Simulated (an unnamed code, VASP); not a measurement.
# BN in two plane-wave programs, part 2 of 2

One calculation is typed for both programs; each brings its own data sets. How far apart do they land? The cell is taken from a series of runs on this material, whose earlier steps may have relaxed, scaled, displaced or heated it; both programs get it as it stands.

VASP 6.6.1 and the unnamed code.

So far: Starting point; VASP: dielectric response, PBEsol.

## Step 3: unnamed code: dielectric response, PBEsol

Level of this step: the unnamed code beside VASP: Kohn-Sham DFT, plane waves, PBEsol (unnamed code).

The unnamed code runs on its default PAW (the set named soft_2) files.

The same cell, functional and mesh now go to the unnamed code, which takes its cutoff from its data sets.

input.yaml

```yaml
crystal:
  lattice:
    - [2.536, 0.0, 0.0]
    - [-1.268, 2.196240424, 0.0]
    - [0.0, 0.0, 4.199]
  atoms:
    - { symbol: B, position: [0.6666666667, 0.3333333333, 0.0] }
    - { symbol: B, position: [0.3333333333, 0.6666666667, 0.5] }
    - { symbol: "N", position: [0.6666666667, 0.3333333333, 0.375] }
    - { symbol: "N", position: [0.3333333333, 0.6666666667, 0.875] }
kpoints:
  mp_grid: { grid: [9, 9, 6] }
hamiltonian:
  xc: pbesol
scf:
  occupations: { method: fixed }
dielectric: {}
```

Run with:

```console
$ dft run input.yaml --threads 1 --pin off --max-ram 1382MiB --backend cpu --events-out ev --progress --plain --runs-dir out
```

Numbers of over 12 decimals in the logs are rounded to 6 here.

The log of the run:

```text
Engine: dft, aarch64-unknown-linux-gnu
Pseudopotentials: kind: paw
Pseudopotential: B, paw, valence charge 3, recommended cutoff 420 eV (normal), B.paw
Pseudopotential: N, paw, valence charge 5, recommended cutoff 420 eV (normal), N.paw
Functional definition: PBEsol
  exchange = pbesol_x
  correlation = pbesol_c
Crystal: 4 atoms, lattice volume = 23.387 Å³
Basis set: ecut = 420 eV, 465 PW (Γ), exchange–correlation on 36×36×60 points (8 copies of the dense FFT grid, shifted against one another)
Bands: 12, of which v1, the nominal top of the filled ones, is band 8 counted from 1 (7 counted from 0)
Symmetry: 12 space group operations
k-points: 140 of 486 (irreducible under 2 space group operations, time reversal used)
Non-local potential: B, projectors of the file, l = 0: 2, l = 1: 2, l = 2: 1
Non-local potential: N, projectors of the file, l = 0: 2, l = 1: 2, l = 2: 1
PAW form: soft (Blöchl's): semilocal exchange-correlation on the pseudo side does not see the compensation charge
PAW frozen core: B, regenerated for the run's functional, and the local potential with it (the file was generated under x = pbe(κ = 0.804, μ = 0.219515), c = pbe(β = 0.066725))
PAW frozen core: N, regenerated for the run's functional, and the local potential with it (the file was generated under x = pbe(κ = 0.804, μ = 0.219515), c = pbe(β = 0.066725))
PAW one-centre angular grid: B, 110 points (default); XC on 64 Gauss nodes
PAW one-centre angular grid: N, 110 points (default); XC on 64 Gauss nodes
Initial density: superposition of atomic densities (neutral atoms: chi_scale 0, normalization atom), corrected by the library's trained network
Initial wavefunctions: pseudopotential atomic-orbital guess
Functional: x = pbesol(κ = 0.804, μ = 0.123457), c = pbesol(β = 0.046)
SCF iter   1: F=—  HF=-1067.612468 eV  |F-HF|=—  |Δ(HF+E_count)|=         —  Δρ=1.17e-2  dr2=2.45e-2  ethr=1.77e-3  ⟨swp⟩=4.4  Hψ=7813  notcnv=0  defer=201
preconditioner: auto → none  [insulator: Δε(μ)=4.876 eV  Ē_g=17.627 eV  n_scr=2 (ndim 8)  ℏωp=30.7 eV  f_vac=0.000  ε∞_Penn≈4.0]
SCF iter   2: F=—  HF=-1067.604848 eV  |F-HF|=—  |Δ(HF+E_count)|=   7.62e-3  Δρ=3.21e-3  dr2=1.76e-3  ethr=1.53e-4  ⟨swp⟩=2.9  Hψ=4089  notcnv=0  defer=277
SCF iter   3: F=—  HF=-1067.604348 eV  |F-HF|=—  |Δ(HF+E_count)|=   5.00e-4  Δρ=9.89e-4  dr2=1.44e-4  ethr=1.10e-5  ⟨swp⟩=2.0  Hψ=2813  notcnv=0  defer=277
SCF iter   4: F=—  HF=-1067.604329 eV  |F-HF|=—  |Δ(HF+E_count)|=   1.86e-5  Δρ=1.22e-4  dr2=1.07e-6  ethr=9.03e-7  ⟨swp⟩=2.3  Hψ=2837  notcnv=0  defer=229
SCF iter   5: F=—  HF=-1067.604329 eV  |F-HF|=—  |Δ(HF+E_count)|=   4.09e-7  Δρ=7.08e-6  dr2=5.87e-9  ethr=6.67e-9  ⟨swp⟩=2.7  Hψ=2810  notcnv=0
SCF iter   6: F=-1067.604329 eV  HF=-1067.604329 eV  |F-HF|=5.21e-11  |Δ(HF+E_count)|=   2.93e-9  Δρ=1.00e-6  dr2=9.23e-11  ethr=1.00e-12  ⟨swp⟩=3.0  Hψ=7593  notcnv=0
SCF 1 converged in 6 iterations: F = -1067.604329 eV  dr2 = 9.23e-11
  greatest PAW one-centre occupation: 0.786 electrons in one spin orbital (limit 2), on the N atom at site 3 (counted from 0), in its partial waves of l = 0
NSCF: frozen V_eff on 4 k-points
DFPT response loops at Γ: preconditioner auto → none (the input reference at scf.mixing.eps_inf says where Resta's filter doesn't serve); β = 0.50; Broyden in place of MSR1
── the response to a field inside a basis, on 10×10×6 k-points: an SCF that follows is theirs, and a resumed run solves both again ──
Bands: 9, of which v1, the nominal top of the filled ones, is band 8 counted from 1 (7 counted from 0)
k-points: 90 of 600 (irreducible under 4 space group operations, time reversal used)
Initial density: handed on by an earlier stage of this run
Initial wavefunctions: pseudopotential atomic-orbital guess (no wavefunctions were taken with the density)
Eigensolver: Dense (90 Hₖ)
SCF iter   1: F=—  HF=-1067.610980 eV  |F-HF|=—  |Δ(HF+E_count)|=         —  Δρ=6.93e-4  dr2=1.43e-5  ethr=1.00e-1
preconditioner: auto → none  [insulator: Δε(μ)=5.340 eV  Ē_g=15.536 eV  n_scr=2 (ndim 8)  ℏωp=30.7 eV  f_vac=0.000  ε∞_Penn≈4.9]
SCF iter   2: F=—  HF=-1067.610989 eV  |F-HF|=—  |Δ(HF+E_count)|=   8.92e-6  Δρ=3.33e-4  dr2=3.53e-6  ethr=8.97e-8
SCF iter   3: F=—  HF=-1067.610993 eV  |F-HF|=—  |Δ(HF+E_count)|=   3.95e-6  Δρ=9.62e-5  dr2=1.02e-6  ethr=2.20e-8
SCF iter   4: F=-1067.610993 eV  HF=-1067.610993 eV  |F-HF|=1.46e-9  |Δ(HF+E_count)|=   1.77e-7  Δρ=9.18e-6  dr2=5.69e-9  ethr=6.38e-9
SCF 1 converged in 4 iterations: F = -1067.610993 eV  dr2 = 5.69e-9
  greatest PAW one-centre occupation: 0.786 electrons in one spin orbital (limit 2), on the N atom at site 2 (counted from 0), in its partial waves of l = 0
DFPT response loops at Γ: mixed as the last ones told, above
SCF converged after 6 iterations
Free energy (F): -1067.604329 eV
Harris-Foulkes:  -1067.604329 eV  (|F-HF|=5.21e-11)
Internal energy: -1067.604329 eV  (E = F + TS)
E sigma→0 (E₀):  -1067.604329 eV
Fermi energy:    11.449703 eV
--- Per-component energies (eV) ---
  E_band       = 53.617975
  E_kinetic    = 371.300388
  E_local      = -348.697631  (includes V_loc(G=0)·N_el)
  E_nonlocal   = 113.642035
  E_hartree    = 97.238930
  E_xc         = -185.706459
  E_vxc        = -231.852815  (∫ρ·V_xc dr)
  E_paw        = -397.211038  (= ΣΔE_a)
  E_vpaw       = -45.251963  (= ΣTr[D̂ρ^β])
  E_aug_tail   = 0.000198  (compensation charges beyond the density's cutoff)
  E_ewald      = -718.256371
  E_core_change = 0.085620  (= ΣΔE_core)
  E_smearing   = -0.000000  (= −TS)
  E_closure    = -0.000000  (closes the sum)
  Σ components = -1067.604329   (vs F -1067.604329, Δ=0.00e0)
--- Band table (eV; the first three rows and the last of 140) ---
  k-point 0: bands = [... 4 lower, 9.3054, 11.1986, 11.4497, 11.4497, 19.8350, 19.8350, 20.0094, 21.0733]
  k-point 1: bands = [... 4 lower, 9.4239, 10.2845, 11.2716, 11.2716, 20.0341, 20.0341, 20.3866, 21.0626]
  k-point 2: bands = [... 4 lower, 9.7623, 9.7623, 10.8194, 10.8194, 20.5891, 20.5891, 20.8389, 21.0356]
  k-point 139: bands = [... 4 lower, 5.8051, 5.8051, 7.9633, 7.9633, 20.0672, 20.0672, 22.7750, 22.7750]
--- Dielectric response (ions clamped): 3 representative field directions + reference, inside a basis on a mesh of 600 k-points (Σ response iterations 15) ---
  ε∞ (high-frequency dielectric tensor):
        4.582449    -0.000000    -0.000000
       -0.000000     4.582449     0.000000
       -0.000000     0.000000     4.756252
  Born effective charges Z* (e; rows j = field, columns β = displacement):
    site 0:
         1.83427   -0.00000    0.00000
         0.00000    1.83427   -0.00000
         0.00000   -0.00000    1.93597
    site 1:
         1.83427   -0.00000    0.00000
        -0.00000    1.83427    0.00000
        -0.00000    0.00000    1.93597
    site 2:
        -1.83427    0.00000   -0.00000
        -0.00000   -1.83427    0.00000
         0.00000   -0.00000   -1.93597
    site 3:
        -1.83427    0.00000   -0.00000
         0.00000   -1.83427   -0.00000
        -0.00000    0.00000   -1.93597
  Z* charge neutrality: 2.216e-3 e pre-enforcement
  solved inside a basis spanned on kpoints, on 10×10×6 k-points, its susceptibility summed on 14×14×8: ε∞ is read to err by 1.2e-2, Z* by 7.6e-3 e (field_mesh: kpoints solves on kpoints); Z* is corrected for what the basis lacks
```

The job ended after 31 s (1 thread of Arm Neoverse V2, shared host; peak memory 0.43 GiB).

In the SCF lines HF is the Harris–Foulkes energy and dr2 the Hartree energy of the density residual, in eV; the loop may stop once dr2 is under the threshold and the program's other checks hold. Hψ counts applications of the Hamiltonian.

## Step 4: Differences

Known differences besides the potentials themselves: fixed occupations in the unnamed code, narrow Gaussian smearing in VASP; VASP's response is taken on the typed mesh, the unnamed code refines its own for the field response alone; the cutoff is 420 eV in the unnamed code and 520 eV in VASP; the unnamed code makes its cores anew for this functional, VASP keeps those of its PBE data sets. Total energies have different zeros and are not compared.

The two programs side by side:

```tsv
quantity	unnamed code	VASP	difference
ε∞ xx	4.58	4.59	-0.08 %
ε∞ yy	4.58	4.59	-0.08 %
ε∞ zz	4.76	4.75	+0.04 %
```

## Step 5: What came out

| Property | Result |
| --- | --- |
| difference in ε∞ xx (dielectric response, PBEsol) | -0.076 % |

In words: The difference in ε∞ xx is -0.076 % (dielectric response, PBEsol), within the 5 % picked in this series as the mark of a large difference. Such differences can come from data sets, numerical settings and the points named under the comparisons, not from the functional's error against experiment.

[Lines on the potential files, build, host, timing and source positions are cut from VASP's logs without a mark.]

[Logs are printed without paths, hosts, clocks, repeated set-up lines and the standing remarks that a program may print on its own settings, such as how far it seeks lower states.]

[Hosts, paths, dates, database ids (printed as entryN), source tags and the programs' standing remarks are cut or masked in the printed files.]

[VASP runs that did not converge can be left out without a line of their own.]
